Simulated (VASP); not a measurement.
Input of a VASP 6.6.1 run:

Contents of INCAR:

```
PREC     = Accurate       # precision mode
ENCUT    = 520            # plane-wave cutoff, eV
EDIFF    = 1E-6           # SCF threshold, eV
ISMEAR   = 0              # smearing method
SIGMA    = 0.01           # smearing width, eV
LREAL    = False          # projectors in reciprocal space
LASPH    = True           # aspherical terms in the spheres
NELM     = 60             # most SCF steps
ALGO     = Normal         # electronic algorithm
ISIF     = 2              # what is computed and relaxed
LWAVE    = False          # write WAVECAR
LCHARG   = False          # write CHGCAR
GGA      = PE             # functional
NBANDS   = 16             # bands
```

KPOINTS

```
regular mesh
0
Gamma
  10 10 10
```

File POSCAR:

```
Si
1.0
   -3.3457537204      3.3457537204      1.9305243854
    3.3457537204     -3.3457537204      1.9305243854
    3.3457537204      3.3457537204     -1.9305243854
Si
4
Direct
    0.1786102085      0.1786102085      0.3572204171
    0.8213897915      0.8213897915      0.6427795829
    0.1786102085      0.8213897915      0.0000000000
    0.8213897915      0.1786102085      0.0000000000
```

Potentials or basis: VASP PAW PBE potentials, release 64 (Si).

Run with:

```console
$ cat potpaw_PBE.64/Si/POTCAR > POTCAR
$ mpirun -np 1 vasp_std > vasp.out
```

(1) Estimate the band gap on the k mesh.

(2) What does it give for the pressure?

## Answers

(1) 0.41 eV (least direct gap 0.44 eV).

(2) -0.1 GPa.

The PBE single point behind this (4 atoms in its input) took 4.7 min of wall time on one MPI rank of Intel Xeon 8259CL. The host was shared, so the time is rough.
